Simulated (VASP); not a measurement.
# BiPd (P6_3/mmc) in VASP: a series of runs

The runs below take BiPd through electric field gradients, with PBEsol.

All numbers are computed with VASP 6.6.1; they aren't measurements. Logs are shortened: lines on timing, memory, paths and dates and some standing lists are left out, and cuts for length are marked.

### 1 The cell of the first run

Symmetry: P6_3/mmc, No. 194, hexagonal system. Conventional cell: a = 4.173 Å, b = 4.173 Å, c = 5.613 Å, α = 90.00°, β = 90.00°, γ = 120.00°. Within 3.7 Å of Bi (site symmetry -6m2) lie 6 Pd at 2.79 Å and 6 Bi at 3.70 Å. Within 3.7 Å of Pd (site symmetry -3m) lie 6 Bi at 2.79 Å and 2 Pd at 2.81 Å.

### 2 Electric field gradients, PBEsol (volume scaled by 0.96)

The input, INCAR:

```
PREC = Accurate
ENCUT = 520
EDIFF = 1E-8
ISMEAR = -1
SIGMA = 0.03
LREAL = F
LASPH = T
NELM = 80
ALGO = Normal
ISIF = 2
LWAVE = F
LCHARG = F
GGA = PS
LEFG = T
NBANDS = 33
```

The input, KPOINTS:

```
regular mesh
0
Gamma
  9 9 6
```

The input, POSCAR:

```
BiPd
1.0
    4.1728319156      0.0000000000      0.0000000000
   -2.0864159578      3.6137784447      0.0000000000
    0.0000000000      0.0000000000      5.6130986812
Bi Pd
2 2
Direct
    0.3333333333      0.6666666667      0.2500000000
    0.6666666667      0.3333333333      0.7500000000
    0.0000000000      0.0000000000      0.0000000000
    0.0000000000      0.0000000000      0.5000000000
```

Potentials or basis: VASP PAW PBE potentials, release 64 (Bi_d, Pd).

Run with:

```sh
cat potpaw_PBE.64/Bi_d/POTCAR potpaw_PBE.64/Pd/POTCAR > POTCAR
mpirun -np 1 vasp_std > vasp.out
```

OUTCAR:

```text
PREC = Accurate
   ENCUT = 520
   EDIFF = 1E-8
   ISMEAR = -1
   LREAL = F
   LASPH = T
   NELM = 80
   ISIF = 2
   GGA = PS

 ion  position               nearest neighbor table
   1  0.333  0.667  0.250-   3 2.79   4 2.79   3 2.79   4 2.79   3 2.79   4 2.79   2 3.70   2 3.70
                             2 3.70   2 3.70   2 3.70   2 3.70
   2  0.667  0.333  0.750-   3 2.79   4 2.79   3 2.79   4 2.79   3 2.79   4 2.79   1 3.70   1 3.70
                             1 3.70   1 3.70   1 3.70   1 3.70
   3  0.000  0.000  0.000-   1 2.79   2 2.79   2 2.79   1 2.79   2 2.79   1 2.79   4 2.81   4 2.81

   4  0.000  0.000  0.500-   1 2.79   2 2.79   2 2.79   1 2.79   2 2.79   1 2.79   3 2.81   3 2.81

  LATTYP: Found a hexagonal cell.
 ALAT       =     4.1728319156
 C/A-ratio  =     1.3451533143

  Lattice vectors:

 A1 = (   4.1728319156,   0.0000000000,   0.0000000000)
 A2 = (  -2.0864159578,   3.6137784447,   0.0000000000)
 A3 = (   0.0000000000,   0.0000000000,   5.6130986812)

Analysis of symmetry for initial positions (statically):
=====================================================================
 Subroutine PRICEL returns:
 Original cell was already a primitive cell.

 Routine SETGRP: Setting up the symmetry group for a
 hexagonal supercell.

 Subroutine GETGRP returns: Found 24 space group operations
 (whereof 12 operations were pure point group operations)
 out of a pool of 24 trial point group operations.

The static configuration has the point symmetry D_3d.
 The point group associated with its full space group is D_6h.

Analysis of symmetry for dynamics (positions and initial velocities):
=====================================================================
 Subroutine PRICEL returns:
 Original cell was already a primitive cell.

 Routine SETGRP: Setting up the symmetry group for a
 hexagonal supercell.

 Subroutine GETGRP returns: Found 24 space group operations
 (whereof 12 operations were pure point group operations)
 out of a pool of 24 trial point group operations.

The dynamic configuration has the point symmetry D_3d.
 The point group associated with its full space group is D_6h.

 Subroutine INISYM returns: Found 24 space group operations
 (whereof 12 operations are pure point group operations),
 and found     1 'primitive' translations

----------------------------------------------------------------------------------------

                                     Primitive cell

  volume of cell :      84.6438

  direct lattice vectors                    reciprocal lattice vectors
     4.172831916  0.000000000  0.000000000     0.239645406  0.138359340  0.000000000
    -2.086415958  3.613778445  0.000000000     0.000000000  0.276718680  0.000000000
     0.000000000  0.000000000  5.613098681     0.000000000  0.000000000  0.178154716

  length of vectors
     4.172831916  4.172831916  5.613098681     0.276718680  0.276718680  0.178154716

  position of ions in fractional coordinates (direct lattice)
     0.333333333  0.666666667  0.250000000
     0.666666667  0.333333333  0.750000000
     0.000000000  0.000000000  0.000000000
     0.000000000  0.000000000  0.500000000

  ion indices of the primitive-cell ions
   primitive index   ion index
                 1           1
                 2           2
                 3           3
                 4           4

----------------------------------------------------------------------------------------

 KPOINTS: regular mesh

Automatic generation of k-mesh.
 Grid dimensions read from file:
 generate k-points for:    9    9    6

 Generating k-lattice:

  Cartesian coordinates                     Fractional coordinates (reciprocal lattice)
     0.026627267  0.015373260  0.000000000     0.111111111  0.000000000  0.000000000
     0.000000000  0.030746520  0.000000000     0.000000000  0.111111111  0.000000000
[... 45 lines left out ...]
   ions per type =               2   2
   NGX,Y,Z   is equivalent  to a cutoff of  12.75, 12.75, 12.44 a.u.
   NGXF,Y,Z  is equivalent  to a cutoff of  25.50, 25.50, 24.88 a.u.
 SYSTEM =  unknown system
   PREC   = accura    normal or accurate (medium, high low for compatibility)
   ISTART =      0    job   : 0-new  1-cont  2-samecut
   ICHARG =      2    charge: 1-file 2-atom 10-const
   ISPIN  =      1    spin polarized calculation?
   LNONCOLLINEAR =      F non collinear calculations
   LSORBIT =      F    spin-orbit coupling
   LASPH  =      T    aspherical Exc in radial PAW
   ENCUT  =  520.0 eV  38.22 Ry    6.18 a.u.   7.76  7.76 10.44*2*pi/ulx,y,z
   NELM   =     80;   NELMIN=  2; NELMDL= -5     # of ELM steps
   EDIFF  = 0.1E-07   stopping-criterion for ELM
   LREAL  =      F    real-space projection
   EDIFFG = 0.1E-06   stopping-criterion for IOM
   NSW    =      0    number of steps for IOM
   IBRION =     -1    ionic relax: 0-MD 1-quasi-New 2-CG
   NFREE  =      0    steps in history (QN), initial steepest desc. (CG)
   ISIF   =      2    stress and relaxation
   ISYM   =      2    0-nonsym 1-usesym 2-fastsym
   POTIM  = 0.5000    time-step for ionic-motion
   TEBEG  =    0.0;   TEEND  =   0.0 temperature during run
   PSTRESS=    0.0 pullay stress
   NELECT =      50.0000    total number of electrons
   NUPDOWN=      -1.0000    fix difference up-down
   EMIN   =  10.00;   EMAX   =-10.00  energy-range for DOS
   EFERMI =   0.00;   METHOD = LEGACY
   ISMEAR =    -1;   SIGMA  =   0.03  broadening in eV -4-tet -1-fermi 0-gaus
   EFERMI_NEDOS =   21; number of points for ismear=-14 and -15
   IALGO  =     38    algorithm
   IMIX   =      4    mixing-type and parameters
     AMIX     =   0.40;   BMIX     =  1.00
     AMIX_MAG =   1.60;   BMIX_MAG =  1.00
  volume/ion in A,a.u.               =      21.16       142.80
  Fermi-wavevector in a.u.,A,eV,Ry     =   1.373620  2.595765 25.671890  1.886831
  Thomas-Fermi vector in A             =   2.499120
   LORBIT       =      0    0 simple, 1 ext, 2 COOP (PROOUT), +10 PAW based schemes
   GGA     = PS    functional components
   LHFCALC =     F    Hartree Fock is set to
   AEXX    =    0.0000 exact exchange contribution
   IVDW    =     0    specifies the selected vdW correction
   LEPSILON=     F    determine dielectric tensor
   LRPA    =     F    only Hartree local field effects (RPA)
 non-spin polarized calculation
  energy-cutoff  :      520.00
  volume of cell :       84.64
 maximum number of plane-waves:      2300
 NGX is ok and might be reduce to    32
   NGX = 15   NGY = 15   NGZ = 21

 number of electron      49.9999992 magnetization

 Free energy of the ion-electron system (eV)
  ---------------------------------------------------
  ext. energy  EPLUGINS =         0.00000000
  ---------------------------------------------------
  free energy    TOTEN  =       -21.75241672 eV

  energy without entropy =      -21.74368993  energy(sigma->0) =      -21.74805332

 E-fermi :   9.5038     XC(G=0): -11.7393

 val. band max:        9.5008643512   @ k =   0.2222   0.0000   0.1667
 cond. band min:       9.5159198182   @ k =   0.2222   0.1111   0.5000
 fundamental gap:      0.0150554670
 Fermi energy:         9.5037551407

 k-point     1 :       0.0000    0.0000    0.0000
  band No.  band energies     occupation
      1     -13.3732      2.00000
      2     -13.3732      2.00000
      3     -13.3240      2.00000
      4     -13.3240      2.00000
      5     -13.3219      2.00000
      6     -13.3134      2.00000
[... 853 lines left out ...]
     32      18.0907      0.00000
     33      18.9750      0.00000

 [... further k-points ...]

------------------------ aborting loop because EDIFF is reached ----------------------------------------

  FORCE on cell =-STRESS in cart. coord.  units (eV):
  Direction    XX          YY          ZZ          XY          YZ          ZX
  --------------------------------------------------------------------------------------
  -------------------------------------------------------------------------------------
  Total        2.8316185      2.8316185      2.2844076     -0.0000000     -0.0000000      0.0000000
  in kB       53.5982042     53.5982042     43.2403392     -0.0000000     -0.0000000      0.0000000
  external PRESSURE =      50.1455825 kB  Pullay stress =       0.0000000 kB

 VOLUME and BASIS-vectors are now :
 -----------------------------------------------------------------------------
  energy-cutoff  :      520.00
  volume of cell :       84.64
      direct lattice vectors                 reciprocal lattice vectors
     4.172831916  0.000000000  0.000000000     0.239645406  0.138359340  0.000000000
    -2.086415958  3.613778445  0.000000000     0.000000000  0.276718680  0.000000000
     0.000000000  0.000000000  5.613098681     0.000000000  0.000000000  0.178154716

 POSITION                                       TOTAL-FORCE (eV/Angst)
 -----------------------------------------------------------------------------------
     -0.00000      2.40919      1.40327         0.000000     -0.000000      0.000000
      2.08642      1.20459      4.20982        -0.000000      0.000000      0.000000
      0.00000      0.00000      0.00000         0.000000      0.000000      0.000000
      0.00000      0.00000      2.80655         0.000000      0.000000      0.000000
 -----------------------------------------------------------------------------------
    total drift:                               -0.000000      0.000000      0.000000

  FREE ENERGIE OF THE ION-ELECTRON SYSTEM (eV)
  ---------------------------------------------------
  free  energy   TOTEN  =       -21.7524167210 eV

  energy  without entropy=      -21.7436899259  energy(sigma->0) =      -21.74805332

 Electric field gradients (V/A^2)
---------------------------------------------------------------------
 ion       V_xx      V_yy      V_zz      V_xy      V_xz      V_yz
---------------------------------------------------------------------
   1     -43.054   -43.054    86.108    -0.000     0.000    -0.000
   2     -43.054   -43.054    86.108    -0.000    -0.000     0.000
   3      25.388    25.389   -50.777     0.001    -0.000     0.000
   4      25.388    25.389   -50.777     0.001     0.000    -0.000
---------------------------------------------------------------------

 Electric field gradients after diagonalization (V/A^2)
 (convention: |V_zz| > |V_xx| > |V_yy|)
----------------------------------------------------------------------
 ion       V_xx      V_yy      V_zz     asymmetry (V_yy - V_xx)/ V_zz
----------------------------------------------------------------------
   1     -43.054   -43.053    86.108       0.000
   2     -43.054   -43.053    86.108       0.000
   3      25.389    25.388   -50.777       0.000
   4      25.389    25.388   -50.777       0.000
----------------------------------------------------------------------

           NMR quadrupolar parameters

 Cq : quadrupolar parameter    Cq=e*Q*V_zz/h
 eta: asymmetry parameters     (V_yy - V_xx)/ V_zz
 Q  : nuclear electric quadrupole moment in mb (millibarn)
----------------------------------------------------------------------
 ion       Cq(MHz)       eta       Q (mb)
----------------------------------------------------------------------
   1       0.208       0.000       1.000
   2       0.208       0.000       1.000
   3      -0.123       0.000       1.000
   4      -0.123       0.000       1.000
----------------------------------------------------------------------
```

It took 2.3 min on 1 thread of AMD EPYC 7R43 (Zen 3), shared host; peak memory 0.22 GiB.

What came out:

| Quantity | Value |
| --- | --- |
| Free energy | -21.7524 eV |
| Pressure | 5.0 GPa |
| Band gap on the k mesh | zero (band 25 reaches 12.01 eV, above the bottom of band 26 at 7.83 eV) |

Electric field gradients, principal values (V/Å²):
```tsv
atom	least	middle	greatest (by size)
1 Bi	-43.053	-43.054	86.108
2 Bi	-43.053	-43.054	86.108
3 Pd	25.388	25.389	-50.777
4 Pd	25.388	25.389	-50.777
```

Caveat: without QUAD_EFG the Cq values of the log hold for a quadrupole moment of 1 mb, not for the nuclei; the PAW data sets were made with another functional, which shifts forces and pressure a little; spin-orbit coupling is left out, which moves the levels of the heavy elements.

(Part 1 of 3 ends here.)
